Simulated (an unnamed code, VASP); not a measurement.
# LaCo2P2 in two plane-wave programs, part 2 of 2

Wanted: the spread between two codes on one cell, functional and k mesh. The cell is taken from a series of VASP runs on this material, whose earlier steps may have relaxed, scaled or displaced it; both programs get it as it stands. Other levels of theory on this material are compared in a session of their own.

VASP 6.6.1 and the unnamed code.

So far. Step 2 (VASP: single point, r2SCAN): The run ends at a pressure of -0.02 GPa, with forces up to 0.011 eV/Å.

### Step 3. The unnamed code: single point, r2SCAN

Level of this step: the unnamed code beside VASP: Kohn-Sham DFT, plane waves, r2SCAN (unnamed code).

The unnamed code runs on its default PAW (the set named soft_2) files.

The same cell, functional, mesh and smearing now go to the unnamed code, which takes its cutoff from its data sets.

Input file input.yaml:

```yaml
crystal:
  lattice:
    - [-1.9001893235, 1.9001893235, 5.5070500327]
    - [1.9001893235, -1.9001893235, 5.5070500327]
    - [1.9001893235, 1.9001893235, -5.5070500327]
  atoms:
    - { symbol: La, position: [0.0, 0.0, 0.0] }
    - { symbol: Co, position: [0.25, 0.75, 0.5], spin: 2.4 }
    - { symbol: Co, position: [0.75, 0.25, 0.5], spin: 2.4 }
    - { symbol: P, position: [0.64965091, 0.64965091, 0.0] }
    - { symbol: P, position: [0.35034909, 0.35034909, 0.0] }
hamiltonian:
  xc: r2scan
  pseudopotentials: { kind: paw }
magnetization:
  spin_polarized: true
kpoints:
  mp_grid: { grid: [12, 12, 12] }
scf:
  occupations: { method: methfessel_paxton, width: 0.15 }
  n_extra_bands: 9
output:
  forces: true
  stress: true
  eigenvalues: true
  write_density: true
  write_potential: true
  elf: true
  volumetric_format: npy
```

The run is started by

```sh
$ dft run input.yaml --threads 2 --pin off --max-ram 4608MiB --backend cpu --events-out ev --progress --plain --runs-dir out
```

Numbers of over 12 decimals in the logs are rounded to 6 here.

What it wrote:

```text
scf.n_extra_bands = 9 over 28 filled bands (N_el = 55.0): the run solves 37 bands
Engine: dft, aarch64-unknown-linux-gnu
Pseudopotentials: kind: paw
Pseudopotential: La, paw, valence charge 11, recommended cutoff 500 eV (meta_gga), La.paw
Pseudopotential: Co, paw, valence charge 17, recommended cutoff 500 eV (meta_gga), Co.paw
Pseudopotential: P, paw, valence charge 5, recommended cutoff 500 eV (meta_gga), P.paw
Functional definition: r2SCAN
  parameter k0 = 0.174
  parameter k1 = 0.065
  parameter a1 = 4.9479
  exchange = r2scan_x(k0 = k0, k1 = k1, a1 = a1)
  correlation = r2scan_c
Crystal: 5 atoms, lattice volume = 79.538 Å³
Basis set: ecut = 500 eV, 2025 PW (Γ), exchange–correlation on 180×180×180 points (64 copies of the dense FFT grid, shifted against one another)
Bands: 37, of which v1, the nominal top of the filled ones, is band 28 counted from 1 (27 counted from 0)
Symmetry: 16 space group operations
Space group: I4/mmm (ITA 139), of the structure as read, at distance tolerance 4.3e-5 Å
Magnetic group: BNS 139.531 (UNI 1191), of the structure as read, at distance tolerance 4.3e-5 Å
k-points: 163 of 1728
Non-local potential: La, projectors of the file, l = 0: 3, l = 1: 2, l = 2: 2, l = 3: 3
Non-local potential: Co, projectors of the file, l = 0: 3, l = 1: 2, l = 2: 3, l = 3: 1
Non-local potential: P, projectors of the file, l = 0: 2, l = 1: 2, l = 2: 2
PAW form: soft (Blöchl's): semilocal exchange-correlation on the pseudo side does not see the compensation charge
PAW frozen core: La, regenerated for the run's functional (the file was generated under x = pbe(κ = 0.804, μ = 0.219515), c = pbe(β = 0.066725))
PAW frozen core: Co, regenerated for the run's functional (the file was generated under x = pbe(κ = 0.804, μ = 0.219515), c = pbe(β = 0.066725))
PAW frozen core: P, regenerated for the run's functional (the file was generated under x = pbe(κ = 0.804, μ = 0.219515), c = pbe(β = 0.066725))
PAW one-centre angular grid: La, 974 points (default); XC on 160 Gauss nodes
PAW one-centre angular grid: Co, 590 points (default); XC on 160 Gauss nodes
PAW one-centre angular grid: P, 302 points (default); XC on 160 Gauss nodes
Initial density: superposition of atomic densities (chi_scale 0.1, normalization cell, long waves kept (reshape's long-wave potential 0.01 eV rms))
Starting moments: Σ|m| = 4.8 μB on 2 of 5 sites
Initial wavefunctions: pseudopotential atomic-orbital guess
Functional: x = r2scan, c = r2scan; τ floored in thin density (d = 2e-4 eV/Å³)
SCF iter   1: F=—  HF=-18053.728989 eV  |F-HF|=—  |Δ(HF+E_count)|=         —  Δρ=1.00e-1 (↑1.00e-1 ↓9.71e-2)  dr2=2.95e1  dr2_τ=9.68e-2  dr2_m=5.16e-2  M=4.183 μB ∫|m|=4.716 μB  β_m=1.00  ethr=3.10e-3  ⟨swp⟩=5.8  Hψ=47785  notcnv=0
Mixer restart at iter 1: flushing history
preconditioner: auto → Kerker (q_TF=auto, 2.566 Å⁻¹)  [metal: Δε(μ)=0.001 eV  Ē_g=8.447 eV  σ=0.150 eV  W_gap=0.00  n_scr=24 (ndim 8)  ℏωp=25.3 eV  f_vac=0.000  D(μ)=3.72/eV (n_scr^D=32)]
spin=Collinear: Kerker preconditioning applied to the charge; magnetization (m = ρ↑ − ρ↓) channel mixes plain (no charge-response kernel on spin).
SCF iter   2: F=—  HF=-18046.760217 eV  |F-HF|=—  |Δ(HF+E_count)|=    6.97e0  Δρ=1.62e-2 (↑1.62e-2 ↓1.40e-2)  dr2=1.30e0  dr2_τ=8.66e-2  dr2_m=1.69e-2  M=4.010 μB ∫|m|=4.518 μB  β_m=1.00  ethr=3.10e-3  ⟨swp⟩=3.5  Hψ=29327  notcnv=0  defer=1060  κ⁻¹=1.0e0(r=1)
SCF iter   3: F=—  HF=-18047.586439 eV  |F-HF|=—  |Δ(HF+E_count)|=   8.26e-1  Δρ=2.23e-2 (↑1.05e-2 ↓2.23e-2)  dr2=3.72e-1  dr2_τ=1.30e-2  dr2_m=9.14e-2  M=3.727 μB ∫|m|=4.205 μB  β_m=1.00  ethr=2.37e-3  ⟨swp⟩=2.2  Hψ=17598  notcnv=0  defer=1185  κ⁻¹=1.5e-2(r=2)
SCF iter   4: F=—  HF=-18048.739962 eV  |F-HF|=—  |Δ(HF+E_count)|=    1.15e0  Δρ=2.12e-2 (↑6.87e-3 ↓2.12e-2)  dr2=2.78e-1  dr2_τ=4.90e-3  dr2_m=6.87e-2  M=3.428 μB ∫|m|=3.878 μB  β_m=1.00  ethr=6.76e-4  ⟨swp⟩=2.1  Hψ=18138  notcnv=0  defer=1185  κ⁻¹=3.2e-3(r=3)
SCF iter   5: F=—  HF=-18050.424574 eV  |F-HF|=—  |Δ(HF+E_count)|=         —  Δρ=4.78e-2 (↑4.78e-2 ↓3.93e-2)  dr2=1.18e-1  dr2_τ=1.38e-2  dr2_m=1.34e0  M=1.954 μB ∫|m|=2.559 μB  β_m=1.00  ethr=5.05e-4  ⟨swp⟩=2.5  Hψ=22302  notcnv=0  defer=1234
Mixer restart at iter 5: flushing history
SCF iter   6: F=—  HF=-18051.020097 eV  |F-HF|=—  |Δ(HF+E_count)|=   5.96e-1  Δρ=6.18e-2 (↑2.65e-2 ↓6.18e-2)  dr2=5.34e0  dr2_τ=1.34e-2  dr2_m=2.33e-1  M=1.683 μB ∫|m|=2.028 μB  β_m=1.00  ethr=9.09e-5  ⟨swp⟩=2.9  Hψ=27598  notcnv=0  defer=1271
SCF iter   7: F=—  HF=-18051.194014 eV  |F-HF|=—  |Δ(HF+E_count)|=   1.74e-1  Δρ=1.24e-2 (↑6.44e-3 ↓1.24e-2)  dr2=5.43e-1  dr2_τ=1.41e-2  dr2_m=2.77e-2  M=1.536 μB ∫|m|=1.890 μB  β_m=1.00  ethr=9.09e-5  ⟨swp⟩=4.0  Hψ=31673  notcnv=0  defer=1331  κ⁻¹=1.0e0(r=1)
SCF iter   8: F=—  HF=-18051.193781 eV  |F-HF|=—  |Δ(HF+E_count)|=   2.33e-4  Δρ=5.62e-3 (↑4.94e-3 ↓5.62e-3)  dr2=2.83e-1  dr2_τ=1.54e-3  dr2_m=9.32e-4  M=1.467 μB ∫|m|=1.817 μB  β_m=1.00  ethr=9.09e-5  ⟨swp⟩=2.1  Hψ=20721  notcnv=0  defer=1266  κ⁻¹=1.4e-2(r=2)
[...]
SCF iter  14: F=—  HF=-18051.166230 eV  |F-HF|=—  |Δ(HF+E_count)|=         —  Δρ=8.58e-4 (↑5.61e-4 ↓8.58e-4)  dr2=1.44e-3  dr2_τ=3.80e-6  dr2_m=2.78e-5  M=1.312 μB ∫|m|=1.621 μB  β_m=1.20  ethr=6.08e-7  ⟨swp⟩=2.0  Hψ=21126  notcnv=0  defer=1116
Mixer restart at iter 14: flushing history
iteration 14: the input's own smearing fills from here on; a Gaussian of 0.15 eV has filled iterations ahead of it
SCF iter  15: F=—  HF=-18051.166186 eV  |F-HF|=—  |Δ(HF+E_count)|=   4.46e-5  S|Δr|=    0.00e0  Δρ=1.10e-4 (↑1.01e-4 ↓1.10e-4)  dr2=4.36e-5  dr2_τ=3.41e-6  dr2_m=1.71e-6  M=1.307 μB ∫|m|=1.621 μB  β_m=1.20  ethr=6.08e-7  ⟨swp⟩=2.0  Hψ=15019  notcnv=0  defer=1116  κ⁻¹=1.0e0(r=1)
SCF iter  16: F=—  HF=-18051.166177 eV  |F-HF|=—  |Δ(HF+E_count)|=   8.94e-6  S|Δr|=    0.00e0  Δρ=2.68e-4 (↑2.09e-4 ↓2.68e-4)  dr2=2.11e-4  dr2_τ=1.42e-7  dr2_m=8.69e-7  M=1.306 μB ∫|m|=1.620 μB  β_m=1.20  ethr=7.93e-8  ⟨swp⟩=2.0  Hψ=19265  notcnv=0  defer=1116  κ⁻¹=4.8e-3(r=2)
SCF iter  17: F=—  HF=-18051.166159 eV  |F-HF|=—  |Δ(HF+E_count)|=   1.76e-5  S|Δr|=    0.00e0  Δρ=5.52e-5 (↑5.16e-5 ↓5.52e-5)  dr2=9.69e-6  dr2_τ=4.48e-8  dr2_m=6.39e-7  M=1.302 μB ∫|m|=1.619 μB  β_m=1.20  ethr=7.93e-8  ⟨swp⟩=2.0  Hψ=16050  notcnv=0  defer=1116  κ⁻¹=2.4e-3(r=3)
SCF iter  18: F=—  HF=-18051.166163 eV  |F-HF|=—  |Δ(HF+E_count)|=   4.39e-6  S|Δr|=    0.00e0  Δρ=1.36e-4 (↑1.36e-4 ↓1.14e-4)  dr2=3.20e-5  dr2_τ=1.48e-7  dr2_m=1.42e-7  M=1.301 μB ∫|m|=1.617 μB  β_m=1.20  ethr=1.76e-8  ⟨swp⟩=2.0  Hψ=17359  notcnv=0  defer=1116  κ⁻¹=2.0e-4(r=4)
SCF iter  19: F=—  HF=-18051.166171 eV  |F-HF|=—  |Δ(HF+E_count)|=   7.26e-6  S|Δr|=    0.00e0  Δρ=5.39e-5 (↑5.39e-5 ↓3.72e-5)  dr2=6.06e-6  dr2_τ=8.41e-9  dr2_m=8.05e-8  M=1.301 μB ∫|m|=1.615 μB  β_m=1.20  ethr=1.76e-8  ⟨swp⟩=2.0  Hψ=20007  notcnv=0  defer=1116  κ⁻¹=3.2e-5(r=5)
SCF iter  20: F=—  HF=-18051.166170 eV  |F-HF|=—  |Δ(HF+E_count)|=   5.61e-7  S|Δr|=    0.00e0  Δρ=1.85e-5 (↑1.85e-5 ↓1.27e-5)  dr2=8.20e-7  dr2_τ=3.39e-9  dr2_m=2.25e-8  M=1.300 μB ∫|m|=1.615 μB  β_m=1.20  ethr=1.10e-8  ⟨swp⟩=1.8  Hψ=12431  notcnv=0  defer=1116  κ⁻¹=1.8e-5(r=6)
SCF iter  21: F=—  HF=-18051.166170 eV  |F-HF|=—  |Δ(HF+E_count)|=   9.17e-8  S|Δr|=    0.00e0  Δρ=9.25e-6 (↑7.30e-6 ↓9.25e-6)  dr2=6.87e-8  dr2_τ=2.55e-9  dr2_m=5.08e-9  M=1.300 μB ∫|m|=1.615 μB  β_m=1.20  ethr=1.82e-10  ⟨swp⟩=14.9  Hψ=101688  notcnv=0  κ⁻¹=6.7e-6(r=7)
SCF iter  22: F=-18051.166170 eV  HF=-18051.166170 eV  |F-HF|=1.75e-8  |Δ(HF+E_count)|=   1.63e-7  S|Δr|=    0.00e0  Δρ=4.76e-6 (↑2.45e-6 ↓4.76e-6)  dr2=1.85e-8  dr2_τ=1.85e-10  dr2_m=2.66e-9  M=1.299 μB ∫|m|=1.614 μB  ethr=1.25e-10  ⟨swp⟩=9.0  Hψ=80567  notcnv=0
SCF 1 converged in 22 iterations: F = -18051.166170 eV  dr2 = 1.85e-8
  greatest PAW one-centre occupation: 1.003 electrons in one spin orbital (limit 2), on the Co atom at site 2 (counted from 0), in its partial waves of l = 1
this state was not tested for a lower state beside it, because cold or Methfessel-Paxton smearing, or corrected tetrahedra, fill the levels in a way that the test cannot read (fill_not_monotonic; see scf.lower_state_search)
SCF converged after 22 iterations
Magnetization: 1.2994 μB (28.1497 up, 26.8503 down)
Absolute magnetization: 1.6173 μB (∫|ρ↑−ρ↓|, with the PAW one-centre terms)
Spin contamination: 0.0753 ħ² per cell (⟨S²⟩ above its minimum at these occupations)
Per-site moments (μB) at R_I (Å): [(-0.00570179, 1.300405), (0.681947, 0.906779), (0.681947, 0.906779), (0.00925968, 0.906779), (0.00925968, 0.906779)]
Free energy (F): -18051.166170 eV
Harris-Foulkes:  -18051.166170 eV  (|F-HF|=1.75e-8)
Internal energy: -18051.167302 eV  (E = F + TS)
E sigma→0 (E₀):  -18051.166453 eV
Entropy (-TS):   0.001132 eV (0.226 meV/atom)
Fermi energy:    14.360697 eV
--- Per-component energies (eV) ---
  E_band       = -624.840072
  E_kinetic    = 1255.142607
  E_local      = -9154.543769  (includes V_loc(G=0)·N_el)
  E_nonlocal   = 1077.459108
  E_hartree    = 4007.314397
  E_xc         = -569.600387
  E_vxc        = -758.461764  (∫ρ·V_xc dr)
  E_paw        = -9641.896827  (= ΣΔE_a)
  E_vpaw       = -1102.946686  (= ΣTr[D̂ρ^β])
  E_aug_tail   = 0.000075  (compensation charges beyond the density's cutoff)
  E_vtau       = 43.894927  (kinetic-family band-sum trace: ∫τ·v_τ [+ j·A + Jᵃ·Aᵃ] dr)
  E_ewald      = -5024.338922
  E_core_change = -0.703584  (= ΣΔE_core)
  E_smearing   = 0.001132  (= −TS)
  E_closure    = 0.000000  (closes the sum)
  Σ components = -18051.166170   (vs F -18051.166170, Δ=0.00e0)
--- Forces (eV/Å), atoms counted from 1 ---
  atom   1  La    -0.00000000     0.00000000    -0.00000000
  atom   2  Co     0.00000000     0.00000000     0.00000000
  atom   3  Co     0.00000000     0.00000000     0.00000000
  atom   4  P      0.00000000    -0.00000000    -0.00325722
  atom   5  P     -0.00000000    -0.00000000     0.00325722
  max |Σ_I F_I| component: 6.94e-18 eV/Å
--- Stress (GPa, compression-positive) ---
        0.400229       0.000000       0.000000
        0.000000       0.400229      -0.000000
        0.000000       0.000000       0.111736
  P = ⅓ Tr σ = 0.3041 GPa (3.041 kbar)
--- Band table (eV; the first three rows and the last of 326) ---
  k-point 0 ↑: bands = [... 24 lower, 13.1728, 13.1857, 13.1857, 13.7397, 15.9686, 15.9686, 16.4998, 16.7081, ... 5 higher]
  k-point 1 ↑: bands = [... 24 lower, 12.9032, 13.0896, 13.4416, 13.8224, 15.4833, 16.0802, 16.6490, 16.7536, ... 5 higher]
  k-point 2 ↑: bands = [... 24 lower, 12.7144, 12.8565, 13.5930, 13.9923, 14.7450, 16.3492, 16.6563, 16.9032, ... 5 higher]
  k-point 162 ↓: bands = [... 24 lower, 13.9611, 13.9611, 14.9348, 15.2384, 15.3212, 16.2998, 16.6648, 16.6648, ... 5 higher]
```

It took 6.2 min on 2 threads of Arm Neoverse N1, shared host; peak memory 1.4 GiB; 12 min of CPU time.

The run ends at a pressure of 0.30 GPa, with forces up to 0.0033 eV/Å.

### Step 4. Comparison

Known differences besides the potentials themselves: VASP keeps PBE cores, the unnamed code makes them for the functional; the data sets hold 55 valence electrons in the unnamed code (default PAW (the set named soft_2) files) and 39 in VASP; the cutoff is 500 eV in the unnamed code and 400 eV in VASP; site moments are counted in spheres of each program's own size. Total energies have different zeros and are not compared.

The two programs side by side:

```csv
quantity,unnamed code,VASP,difference
pressure (GPa),0.30,-0.02,+0.33
pressure without the unnamed code's Pulay correction (GPa),0.23,-0.02,+0.25
total moment (μB),1.30,1.31,-0.01
moment on Co2 (μB),0.68,0.68,+0.01
moment on Co3 (μB),0.68,0.68,+0.01
```

At this near-relaxed geometry the largest component of a force difference is 8 meV/Å. The unnamed code's pressure holds a Pulay correction of 0.07 GPa; VASP's holds none.

### Step 5. VASP: single point, PBEsol, DFT+U

A single point gives forces, pressure and levels at one fixed geometry, so differences don't come from the geometry; what else differs is listed under the comparison.

Input file INCAR:

```
SYSTEM = LaCo2P2
PREC = Accurate
ENCUT = 400
EDIFF = 1E-07
NELM = 200
ISMEAR = 1
SIGMA = 0.15
LREAL = .FALSE.
ALGO = Normal
GGA = PS
NBANDS = 31
ISPIN = 2
MAGMOM = 0 2.4 2.4 0 0
LDAU = .TRUE.
LDAUTYPE = 2
LDAUL = -1 2 -1
LDAUU = 0 1 0
LDAUJ = 0 0 0
LDAUPRINT = 1
LASPH = .TRUE.
LMAXMIX = 6
AMIX = 0.2
BMIX = 1E-04
AMIX_MAG = 0.8
BMIX_MAG = 1E-04
LORBIT = 11
LWAVE = .FALSE.
LCHARG = .FALSE.
KPAR = 8
```

Input file POSCAR:

```
LaCo2P2
1.0
   -1.9001893235      1.9001893235      5.5070500327
    1.9001893235     -1.9001893235      5.5070500327
    1.9001893235      1.9001893235     -5.5070500327
La Co P
1 2 2
Direct
    0.0000000000      0.0000000000      0.0000000000
    0.2500000000      0.7500000000      0.5000000000
    0.7500000000      0.2500000000      0.5000000000
    0.6496509100      0.6496509100      0.0000000000
    0.3503490900      0.3503490900      0.0000000000
```

Input file KPOINTS:

```
Automatic mesh
0
Gamma
12 12 12
0 0 0
```

PAW data sets: La, Co and P (PBE family, release 64).

The run is started by

```sh
$ mpirun -np 8 vasp_std
```

What it wrote:

```text
[banner, memory and clock lines left out]
running    8 mpi-ranks, on    1 nodes
[...]
[... a notice as in an earlier step ...]

 [... a notice as in an earlier step ...]

 LDA part: xc-table for (Slater+PW92), standard interpolation
 POSCAR, INCAR and KPOINTS ok, starting setup
[...]
entering main loop
       N       E                     dE             d eps       ncg     rms          rms(c)
DAV:   1     0.262693556390E+03    0.26269E+03   -0.12505E+04 21420   0.141E+03
DAV:   2    -0.106513399725E+01   -0.26376E+03   -0.23929E+03 21009   0.275E+02
DAV:   3    -0.370103143768E+02   -0.35945E+02   -0.33400E+02 24598   0.116E+02
DAV:   4    -0.399195877909E+02   -0.29093E+01   -0.28565E+01 35935   0.323E+01
[...]
DAV:  19    -0.359523612141E+02   -0.15950E-05   -0.90035E-06 36264   0.203E-02    0.468E-03
DAV:  20    -0.359523617172E+02   -0.50303E-06   -0.57016E-06 33638   0.108E-02    0.262E-03
DAV:  21    -0.359523617830E+02   -0.65857E-07   -0.62388E-07 31517   0.599E-03
   1 F= -.35952362E+02 E0= -.35952410E+02  d E =0.145843E-03  mag=     1.1294
```

Parts of OUTCAR (step 5):

```text
  Total       -2.3466889     -2.3466889     -2.0625977      0.0000000      0.0000000     -0.0000000
  in kB      -47.2708428    -47.2708428    -41.5482137      0.0000000      0.0000000     -0.0000000
  external PRESSURE =     -45.3632998 kB  Pullay stress =       0.0000000 kB

 POSITION                                       TOTAL-FORCE (eV/Angst)
 -----------------------------------------------------------------------------------
      0.00000      0.00000      0.00000        -0.000000     -0.000000     -0.000000
      1.90019      0.00000      2.75353        -0.000000     -0.000000     -0.000000
      0.00000      1.90019      2.75353        -0.000000     -0.000000     -0.000000
      0.00000      0.00000      7.15532         0.000000      0.000000     -0.130569
      0.00000      0.00000      3.85878        -0.000000     -0.000000      0.130569
 -----------------------------------------------------------------------------------
    total drift:                                0.000000     -0.000000     -0.000000

  FREE ENERGIE OF THE ION-ELECTRON SYSTEM (eV)
  ---------------------------------------------------
  free  energy   TOTEN  =       -35.9523617830 eV

  energy  without entropy=      -35.9525076260  energy(sigma->0) =      -35.95241040

 magnetization (x)
# of ion       s       p       d       f       tot
--------------------------------------------------
    1       -0.001   0.000   0.007  -0.002   0.004
    2        0.008  -0.004   0.561   0.000   0.565
    3        0.008  -0.004   0.561   0.000   0.565
    4        0.002   0.007   0.000   0.000   0.008
    5        0.002   0.007   0.000   0.000   0.008
--------------------------------------------------
tot          0.019   0.005   1.129  -0.002   1.152

[... 2 parts as in an earlier step ...]

[... 1 further part left out ...]
[key lines of the parts left out:]
E-fermi :   9.8992
```

A U on the itinerant d states of such a compound is hard to justify; it moves the bands at the Fermi level and favours large moments.

### Step 6. The unnamed code: single point, PBEsol, DFT+U

The same cell, functional, mesh and smearing now go to the unnamed code, which takes its cutoff from its data sets.

The cell is taken from a series of VASP runs on this material, whose earlier steps may have relaxed, scaled or displaced it; both programs get it as it stands.

input.yaml: that of step 3 with these lines changed.

```diff
@@ -12,4 +12,5 @@
 hamiltonian:
-  xc: r2scan
+  xc: pbesol
   pseudopotentials: { kind: paw }
+  hubbard: { sites: [{ species: Co, l: d, u_eff: 1.0 }] }
 magnetization:
@@ -25,5 +26 @@
   eigenvalues: true
-  write_density: true
-  write_potential: true
-  elf: true
-  volumetric_format: npy
```

The run is started by

```sh
$ dft run input.yaml --threads 2 --pin off --max-ram 4608MiB --backend cpu --events-out ev --progress --plain --runs-dir out
```

What it wrote:

```text
[...]
k-point 1 ↑: bands = [... 24 lower, 12.7757, 12.8995, 13.3855, 13.5509, 15.2152, 15.7667, 16.2313, 16.3011, ... 5 higher]
  k-point 2 ↑: bands = [... 24 lower, 12.5577, 12.6681, 13.5486, 13.7555, 14.5043, 15.9835, 16.2698, 16.4442, ... 5 higher]
  k-point 162 ↓: bands = [... 24 lower, 13.6723, 13.6723, 14.5060, 14.6240, 14.7826, 15.9049, 16.3332, 16.3332, ... 5 higher]
Occupation matrices written to <dir>
[key lines of the parts left out:]
SCF converged after 31 iterations
Magnetization: 1.1115 μB (28.0558 up, 26.9442 down)
Free energy (F): -17831.179545 eV
Fermi energy:    14.163332 eV
P = ⅓ Tr σ = -3.8045 GPa (-38.045 kbar)
```

Wall time 24 min (2 threads); peak memory 4.5 GiB; 47 min of CPU time.

The run ends at a pressure of -3.80 GPa, with forces up to 0.19 eV/Å.

### Step 7. Differences

What differs besides the data sets and the points named for the pairs above, as far as they apply: U acts on the PAW sphere in VASP and on atomic orbitals in the unnamed code, so only states and trends compare; the cutoff is 420 eV in the unnamed code and 400 eV in VASP; the unnamed code makes its cores anew for this functional, VASP keeps those of its PBE data sets. Total energies have different zeros and are not compared.

The two programs side by side:

```csv
quantity,unnamed code,VASP,difference
pressure (GPa),-3.80,-4.54,+0.73
pressure without the unnamed code's Pulay correction (GPa),-3.87,-4.54,+0.67
total moment (μB),1.11,1.13,-0.02
moment on Co2 (μB),0.56,0.56,-0.01
moment on Co3 (μB),0.56,0.56,-0.01
```

Forces (eV/Å; atoms numbered as in POSCAR):

```csv
atom,"unnamed code x, y, z","VASP x, y, z"
La1,"0.000, 0.000, 0.000","0.000, 0.000, 0.000"
Co2,"0.000, 0.000, 0.000","0.000, 0.000, 0.000"
Co3,"0.000, 0.000, 0.000","0.000, 0.000, 0.000"
P4,"0.000, 0.000, -0.189","0.000, 0.000, -0.131"
P5,"0.000, 0.000, 0.189","0.000, 0.000, 0.131"
```

The forces differ by 22 meV/Å r.m.s., which is 45.1 % of the r.m.s. force of 0.05 eV/Å (both taken over all components). The unnamed code's pressure holds a Pulay correction of 0.07 GPa; VASP's holds none.

### Step 8. Results

```
difference in total moment (single point, r2SCAN)     : -0.011 μB
r.m.s. force difference (single point, PBEsol, DFT+U) : 22 meV/Å
difference in pressure (single point, PBEsol, DFT+U)  : 0.73 GPa
```

In words: The r.m.s. force difference is 22 meV/Å (single point, PBEsol, DFT+U). 7 further runs of this series are not shown here. How closely two codes agree says nothing of how well the functional describes the real material.

[Lines on the potential files, build, host, timing and source positions are cut from VASP's logs without a mark.]

[Logs are printed without paths, hosts, clocks, repeated set-up lines and the standing remarks that a program may print on its own settings, such as how far it seeks lower states.]

[Hosts, paths, dates, database ids (printed as entryN), source tags and the programs' standing remarks are cut or masked in the printed files.]
